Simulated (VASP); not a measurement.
A calculation with VASP 6.6.1 of FeB2 (ASE script, structure by space group and Wyckoff sites):

run.py

```python
from ase.calculators.vasp import Vasp
from ase.dft.bandgap import bandgap
from ase.spacegroup import crystal

atoms = crystal(
    ['Fe', 'B'],
    basis=[[0.0, 0.0, 0.0], [0.6666666667, 0.3333333333, 0.5]],
    spacegroup=191,
    setting=1,
    cellpar=[3.045, 3.045, 3.035, 90.0, 90.0, 120.0],
    primitive_cell=True,
)
atoms.set_initial_magnetic_moments([3.0, 0.0, 0.0])
calc = Vasp(
    directory='calc',
    xc='pbe',
    pp='PBE',
    setups='materialsproject',
    prec='Accurate',
    encut=520,
    ediff=1e-06,
    ismear=0,
    sigma=0.1,
    lreal=False,
    lasph=True,
    nelm=100,
    algo='Fast',
    isif=2,
    lwave=False,
    lcharg=False,
    ispin=2,
    lorbit=11,
    lmaxmix=4,
    kpts=[10, 10, 9],
    gamma=True,
    nbands=21,
)
atoms.calc = calc

print('energy (eV):', atoms.get_potential_energy())
print('free energy (eV):', atoms.get_potential_energy(force_consistent=True))
print('forces (eV/A):')
print(atoms.get_forces())
print('stress (eV/A^3, Voigt):', atoms.get_stress())
print('Fermi level (eV):', calc.get_fermi_level())
print('moment (muB):', atoms.get_magnetic_moment())
print('site moments (muB):', atoms.get_magnetic_moments())
gap, top, bottom = bandgap(calc)
print('band gap (eV):', gap, 'from (spin, k, band)', top, 'to', bottom)
```

Potentials or basis: VASP PAW PBE potentials, release 64 (Fe_pv, B).

The run is started by

```bash
$ python run.py
```

Q: Write the same calculation in another form: native input, structure from a POSCAR.

A: As run:

The input INCAR:

```
PREC     = Accurate       # precision mode
ENCUT    = 520            # plane-wave cutoff, eV
EDIFF    = 1E-6           # SCF threshold, eV
ISMEAR   = 0              # smearing method
SIGMA    = 0.1            # smearing width, eV
LREAL    = False          # projectors in reciprocal space
LASPH    = True           # aspherical terms in the spheres
NELM     = 120            # most SCF steps
ALGO     = Normal         # electronic algorithm
ISIF     = 2              # what is computed and relaxed
LWAVE    = False          # write WAVECAR
LCHARG   = False          # write CHGCAR
ISPIN    = 2              # spin polarisation
MAGMOM   = 3 0 0          # initial moments
LORBIT   = 11             # projections on sites
LMAXMIX  = 4              # l up to which the mixer works
GGA      = PE             # functional
```

Contents of KPOINTS:

```
Automatic mesh
0
Gamma
  10 10 9
```

POSCAR

```
FeB2
3.045
    1.000000000000      0.000000000000      0.000000000000
   -0.500000000000      0.866025403777      0.000000000000
    0.000000000000      0.000000000000      0.996715927750
Fe B
1 2
Direct
    0.0000000000      0.0000000000      0.0000000000
    0.6666666667      0.3333333333      0.5000000000
    0.3333333333      0.6666666667      0.5000000000
```

Potentials or basis: VASP PAW PBE potentials, release 64 (Fe_pv, B).

Command:

```bash
$ cat potpaw_PBE.64/Fe_pv/POTCAR potpaw_PBE.64/B/POTCAR > POTCAR
$ mpirun -np 1 vasp_std > vasp.out
```

Both were run:

|  | ASE script, structure by space group and Wyckoff sites | native input, structure from a POSCAR |
| --- | --- | --- |
| Pressure | -11.5 GPa | -11.5 GPa |
| Band gap on the k mesh | none (metal or under the smearing width) | none (metal or under the smearing width) |
| Net moment | 2.34 μB per cell | 2.34 μB per cell |
| Site moments | Fe +2.20; B +0.07 μB | Fe +2.20; B +0.07 μB |
| Valence electrons inside the program's atomic spheres | Fe 12.78; B 1.93 | Fe 12.78; B 1.93 |

Keys that steer only the numerical path or the files written may differ.

Caveat: a cell with one magnetic atom can't hold antiferromagnetic order, which such compounds often take.

Time and hardware: of two timed runs behind this (PBE single point; inputs of 3 atoms), the shorter needed 27 s of wall time and the longer 44 s, on one MPI rank of Intel Xeon Platinum 8488C (Sapphire Rapids). The hosts were shared with other jobs, which can slow a run.
